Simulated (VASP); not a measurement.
# CuSnF6 (P-1) in VASP: single point with r2SCAN

Aim: the single point of CuSnF6 with r2SCAN.

All numbers are computed with VASP 6.6.1; they aren't measurements. Logs are shortened: lines on timing, memory, paths and dates and some standing lists are left out, and cuts for length are marked.

### 1 The cell of the first run

The typed cell holds 8 atoms: a = 5.444 Å, b = 5.050 Å, c = 5.207 Å, α = 120.21°, β = 92.52°, γ = 116.33°.

### 2 Single point, r2SCAN

POSCAR reads:

```
CuSnF6
1.0
    5.4440638200      0.0000000000      0.0000000000
   -2.2400200600      4.5263784700      0.0000000000
   -0.2289217500     -3.0363788600      4.2233984700
F Sn Cu
6 1 1
Direct
    0.7480000000      0.1180000000      0.8710000000
    0.2520000000      0.8820000000      0.1290000000
    0.7370000000      0.8760000000      0.2660000000
    0.2630000000      0.1240000000      0.7340000000
    0.2500000000      0.4970000000      0.3640000000
    0.7500000000      0.5030000000      0.6360000000
    0.5000000000      0.0000000000      0.5000000000
    0.0000000000      0.0000000000      0.0000000000
```

INCAR.step1 reads:

```
  PREC = Accurate
  ENCUT = 770
  ISMEAR = 0
  SIGMA = 0.0375
  LREAL = F
  LASPH = T
  NELM = 120
  NBANDS = 48
  GGA = PE
  ALGO = Normal
  EDIFF = 1E-5
  LWAVE = T
  LCHARG = F
  GGA_COMPAT = F
```

INCAR.step2 reads:

```
  PREC = Accurate
  ENCUT = 770
  EDIFF = 1E-6
  ISMEAR = 0
  SIGMA = 0.0375
  LREAL = F
  LASPH = T
  NELM = 120
  ALGO = Normal
  ISIF = 2
  LWAVE = F
  LCHARG = F
  METAGGA = R2SCAN
  LMIXTAU = T
  NBANDS = 48
  ISTART = 1
  GGA_COMPAT = F
```

KPOINTS reads:

```
Automatic mesh
0
Gamma
  4 5 4
  0.5 0 0.5
```

Potentials or basis: VASP PAW PBE potentials, release 64 (F, Sn_d, Cu_sv_GW).

Launch:

```bash
$ cat potpaw_PBE.64/F/POTCAR potpaw_PBE.64/Sn_d/POTCAR potpaw_PBE.64/Cu_sv_GW/POTCAR > POTCAR
$ cp INCAR.step1 INCAR
$ mpirun -np 1 vasp_std > vasp.out
$ cp INCAR.step2 INCAR
$ mpirun -np 1 vasp_std > vasp.out
```

OUTCAR:

```text
PREC = Accurate
   ENCUT = 770
   EDIFF = 1E-6
   ISMEAR = 0
   LREAL = F
   LASPH = T
   NELM = 120
   ISIF = 2
   METAGGA = R2SCAN
   ISTART = 1

 ion  position               nearest neighbor table
   1  0.748  0.118  0.871-   8 1.93   7 1.95
   2  0.252  0.882  0.129-   8 1.93   7 1.95
   3  0.737  0.876  0.266-   7 1.90   8 2.15
   4  0.263  0.124  0.734-   7 1.90   8 2.15
   5  0.250  0.497  0.364-   8 1.92   7 1.96
   6  0.750  0.503  0.636-   8 1.92   7 1.96
   7  0.500  0.000  0.500-   3 1.90   4 1.90   1 1.95   2 1.95   6 1.96   5 1.96
   8  0.000  0.000  0.000-   5 1.92   6 1.92   1 1.93   2 1.93   3 2.15   4 2.15

  LATTYP: Found a triclinic cell.
 ALAT       =     5.1139874008
 B/A-ratio  =     0.9875514988
 C/A-ratio  =     1.0513648638
 COS(alpha) =     0.0029450324
 COS(beta)  =     0.4623107109
 COS(gamma) =     0.4752637653

  Lattice vectors:

 A1 = (   2.4689418100,  -1.4899996100,  -4.2233984700)
 A2 = (   2.2400200600,  -4.5263784700,   0.0000000000)
 A3 = (  -2.9751220100,  -1.4899996100,  -4.2233984700)

Analysis of symmetry for initial positions (statically):
=====================================================================
 Subroutine PRICEL returns:
 Original cell was already a primitive cell.

 Routine SETGRP: Setting up the symmetry group for a
 triclinic supercell.

 Subroutine GETGRP returns: Found  2 space group operations
 (whereof  2 operations were pure point group operations)
 out of a pool of  2 trial point group operations.

The static configuration has the point symmetry S_2 .

Analysis of symmetry for dynamics (positions and initial velocities):
=====================================================================
 Subroutine PRICEL returns:
 Original cell was already a primitive cell.

 Routine SETGRP: Setting up the symmetry group for a
 triclinic supercell.

 Subroutine GETGRP returns: Found  2 space group operations
 (whereof  2 operations were pure point group operations)
 out of a pool of  2 trial point group operations.

The dynamic configuration has the point symmetry S_2 .

 Subroutine INISYM returns: Found  2 space group operations
 (whereof  2 operations are pure point group operations),
 and found     1 'primitive' translations

----------------------------------------------------------------------------------------

                                     Primitive cell

  volume of cell :     104.0725

  direct lattice vectors                    reciprocal lattice vectors
     5.444063820  0.000000000  0.000000000     0.183686311  0.090902920  0.075310322
    -2.240020060  4.526378470  0.000000000     0.000000000  0.220927173  0.158833840
    -0.228921750 -3.036378860  4.223398470     0.000000000  0.000000000  0.236776143

  length of vectors
     5.444063820  5.050325922  5.206639644     0.218347536  0.272097418  0.236776143

  position of ions in fractional coordinates (direct lattice)
     0.748000000  0.118000000  0.871000000
     0.252000000  0.882000000  0.129000000
     0.737000000  0.876000000  0.266000000
     0.263000000  0.124000000  0.734000000
     0.250000000  0.497000000  0.364000000
     0.750000000  0.503000000  0.636000000
     0.500000000  0.000000000  0.500000000
     0.000000000  0.000000000  0.000000000

  ion indices of the primitive-cell ions
   primitive index   ion index
                 1           1
                 2           2
                 3           3
                 4           4
                 5           5
                 6           6
                 7           7
                 8           8

----------------------------------------------------------------------------------------

 KPOINTS: Automatic mesh

Automatic generation of k-mesh.
 Grid dimensions read from file:
 generate k-points for:    4    5    4

 Generating k-lattice:

  Cartesian coordinates                     Fractional coordinates (reciprocal lattice)
     0.045921578  0.022725730  0.018827580     0.250000000  0.000000000  0.000000000
     0.000000000  0.044185435  0.031766768     0.000000000  0.200000000  0.000000000
     0.000000000  0.000000000  0.059194036     0.000000000  0.000000000  0.250000000

  Length of vectors
     0.054586884  0.054419484  0.059194036

  Shift w.r.t. Gamma in fractional coordinates (k-lattice)
     0.500000000  0.000000000  0.500000000

 Subroutine IBZKPT returns following result:
 ===========================================

 Found     40 irreducible k-points:

 Following reciprocal coordinates:
            Coordinates               Weight
  0.125000  0.000000  0.125000      2.000000
  0.375000  0.000000  0.125000      2.000000
 -0.375000 -0.000000  0.125000      2.000000
 -0.125000  0.000000  0.125000      2.000000
  0.125000  0.200000  0.125000      2.000000
  0.375000  0.200000  0.125000      2.000000
[... 16 lines left out ...]
 -0.375000 -0.000000  0.375000      2.000000
 -0.125000  0.000000  0.375000      2.000000
 [... further k-points ...]
   k-points           NKPTS =     40   k-points in BZ     NKDIM =     40   number of bands    NBANDS=     48
   number of dos      NEDOS =    301   number of ions     NIONS =      8
   total plane-waves  NPLWV = 115200
   dimension x,y,z NGX =    50 NGY =   48 NGZ =   48
   dimension x,y,z NGXF=   100 NGYF=   96 NGZF=   96
   ions per type =               6   1   1
   NGX,Y,Z   is equivalent  to a cutoff of  15.27, 15.80, 15.33 a.u.
   NGXF,Y,Z  is equivalent  to a cutoff of  30.54, 31.60, 30.65 a.u.
 SYSTEM =  unknown system
   PREC   = accura    normal or accurate (medium, high low for compatibility)
   ISTART =      1    job   : 0-new  1-cont  2-samecut
   ICHARG =      0    charge: 1-file 2-atom 10-const
   ISPIN  =      1    spin polarized calculation?
   LNONCOLLINEAR =      F non collinear calculations
   LSORBIT =      F    spin-orbit coupling
   LASPH  =      T    aspherical Exc in radial PAW
   ENCUT  =  770.0 eV  56.59 Ry    7.52 a.u.  12.32 11.43 11.78*2*pi/ulx,y,z
   NELM   =    120;   NELMIN=  2; NELMDL=  0     # of ELM steps
   EDIFF  = 0.1E-05   stopping-criterion for ELM
   LREAL  =      F    real-space projection
   EDIFFG = 0.1E-04   stopping-criterion for IOM
   NSW    =      0    number of steps for IOM
   IBRION =     -1    ionic relax: 0-MD 1-quasi-New 2-CG
   NFREE  =      0    steps in history (QN), initial steepest desc. (CG)
   ISIF   =      2    stress and relaxation
   ISYM   =      2    0-nonsym 1-usesym 2-fastsym
   POTIM  = 0.5000    time-step for ionic-motion
   TEBEG  =    0.0;   TEEND  =   0.0 temperature during run
   PSTRESS=    0.0 pullay stress
   NELECT =      75.0000    total number of electrons
   NUPDOWN=      -1.0000    fix difference up-down
   EMIN   =  10.00;   EMAX   =-10.00  energy-range for DOS
   EFERMI =   0.00;   METHOD = LEGACY
   ISMEAR =     0;   SIGMA  =   0.04  broadening in eV -4-tet -1-fermi 0-gaus
   EFERMI_NEDOS =   21; number of points for ismear=-14 and -15
   IALGO  =     38    algorithm
   IMIX   =      4    mixing-type and parameters
     AMIX     =   0.40;   BMIX     =  1.00
     AMIX_MAG =   1.60;   BMIX_MAG =  1.00
  volume/ion in A,a.u.               =      13.01        87.79
  Fermi-wavevector in a.u.,A,eV,Ry     =   1.467743  2.773631 29.310597  2.154268
  Thomas-Fermi vector in A             =   2.583324
   LORBIT       =      0    0 simple, 1 ext, 2 COOP (PROOUT), +10 PAW based schemes
   METAGGA = R2SCAN    functional components
   LHFCALC =     F    Hartree Fock is set to
   AEXX    =    0.0000 exact exchange contribution
   IVDW    =     0    specifies the selected vdW correction
   LEPSILON=     F    determine dielectric tensor
   LRPA    =     F    only Hartree local field effects (RPA)
 non-spin polarized calculation
 Gauss-broadening in eV      SIGMA  =   0.04
  energy-cutoff  :      770.00
  volume of cell :      104.07
 maximum number of plane-waves:      5066
 NGX is ok and might be reduce to    50
   NGX = 25   NGY = 23   NGZ = 23

 number of electron      75.0000002 magnetization

 Free energy of the ion-electron system (eV)
  ---------------------------------------------------
  ext. energy  EPLUGINS =         0.00000000
  ---------------------------------------------------
  free energy    TOTEN  =       -72.31370314 eV

  energy without entropy =      -72.30499929  energy(sigma->0) =      -72.30935121

 E-fermi :   0.9062     XC(G=0): -10.2318

 val. band max:        0.8981509039   @ k =   0.1250   0.2000   0.1250
 cond. band min:       0.9120954921   @ k =   0.3750  -0.4000   0.1250
 fundamental gap:      0.0139445882
 Fermi energy:         0.9062230953

 k-point     1 :       0.1250    0.0000    0.1250
  band No.  band energies     occupation
      1    -114.6259      2.00000
      2     -70.7371      2.00000
      3     -70.7039      2.00000
      4     -69.9751      2.00000
      5     -24.0193      2.00000
      6     -23.9671      2.00000
[... 40 lines left out ...]
     47      15.0327      0.00000
     48      15.1395      0.00000

 k-point     2 :       0.3750    0.0000    0.1250
  band No.  band energies     occupation
      1    -114.6259      2.00000
      2     -70.7372      2.00000
      3     -70.7039      2.00000
      4     -69.9750      2.00000
      5     -23.9850      2.00000
      6     -23.9283      2.00000
[... 40 lines left out ...]
     47      14.6035      0.00000
     48      15.3823      0.00000

 k-point     3 :      -0.3750   -0.0000    0.1250
  band No.  band energies     occupation
      1    -114.6258      2.00000
      2     -70.7372      2.00000
      3     -70.7039      2.00000
      4     -69.9750      2.00000
      5     -24.0268      2.00000
      6     -23.9548      2.00000
[... 1060 lines left out ...]
     47      15.0345      0.00000
     48      15.2922      0.00000

 k-point    24 :      -0.1250    0.0000    0.3750
  band No.  band energies     occupation
      1    -114.6258      2.00000
      2     -70.7371      2.00000
      3     -70.7038      2.00000
      4     -69.9750      2.00000
      5     -24.0175      2.00000
      6     -23.9685      2.00000
[... 40 lines left out ...]
     47      14.8865      0.00000
     48      15.3546      0.00000

 [... further k-points ...]

------------------------ aborting loop because EDIFF is reached ----------------------------------------

  FORCE on cell =-STRESS in cart. coord.  units (eV):
  Direction    XX          YY          ZZ          XY          YZ          ZX
  --------------------------------------------------------------------------------------
  -------------------------------------------------------------------------------------
  Total        4.6525882      3.5162180      4.1543865     -0.1001527     -0.0421033     -0.2845566
  in kB       71.6257308     54.1315233     63.9560088     -1.5418322     -0.6481732     -4.3806967
  external PRESSURE =      63.2377543 kB  Pullay stress =       0.0000000 kB

 VOLUME and BASIS-vectors are now :
 -----------------------------------------------------------------------------
  energy-cutoff  :      770.00
  volume of cell :      104.07
      direct lattice vectors                 reciprocal lattice vectors
     5.444063820  0.000000000  0.000000000     0.183686311  0.090902920  0.075310322
    -2.240020060  4.526378470  0.000000000     0.000000000  0.220927173  0.158833840
    -0.228921750 -3.036378860  4.223398470     0.000000000  0.000000000  0.236776143

 POSITION                                       TOTAL-FORCE (eV/Angst)
 -----------------------------------------------------------------------------------
      3.60845     -2.11057      3.67858         0.406962     -0.246113      0.769999
     -0.63332      3.60057      0.54482        -0.406962      0.246113     -0.769999
      1.98912      3.15743      1.12342         1.066586      0.082046     -0.664073
      0.98600     -1.66743      3.09997        -1.066586     -0.082046      0.664073
      0.16440      1.14437      1.53732        -0.086251     -0.720288     -0.154235
      2.81072      0.34563      2.68608         0.086251      0.720288      0.154235
      2.60757     -1.51819      2.11170        -0.000000      0.000000      0.000000
      0.00000      0.00000      0.00000        -0.000000      0.000000      0.000000
 -----------------------------------------------------------------------------------
    total drift:                                0.000000      0.000000     -0.000000

  FREE ENERGIE OF THE ION-ELECTRON SYSTEM (eV)
  ---------------------------------------------------
  free  energy   TOTEN  =       -72.3137031388 eV

  energy  without entropy=      -72.3049992894  energy(sigma->0) =      -72.30935121
```

Run time: 20 min. Hardware: 1 thread of AMD EPYC 9R45 (Zen 5), shared host; peak memory 0.58 GiB.

Results:

- Free energy: -72.3137 eV
- Pressure: 6.3 GPa
- Largest force: 1.259 eV/Å
- Band gap on the k mesh: zero (an odd number of electrons rules out a gap without spin polarisation)

Forces in eV/Å, atoms in the order of the input:
```
F    0.407 -0.246  0.770
F   -0.407  0.246 -0.770
F    1.067  0.082 -0.664
F   -1.067 -0.082  0.664
F   -0.086 -0.720 -0.154
F    0.086  0.720  0.154
Sn   0.000  0.000  0.000
Cu   0.000  0.000  0.000
```

Levels at points of the mesh, in eV from the Fermi level:
```csv
k point,band 35,band 36,band 37,band 38,band 39,band 40
"(0.12, 0.00, 0.12)",-1.15,-1.13,-0.06,0.04,4.03,8.85
```

Caveat: the cell stands under pressure; the PAW data sets were made with another functional, which shifts forces and pressure a little; spin-orbit coupling is left out, which moves the levels of the heavy elements; an odd number of electrons without spin polarisation forces a metal; a magnetic or distorted state may lie lower. With open d or f shells a metallic result of r2SCAN can be an artefact of self-interaction; +U or a hybrid may open a gap.
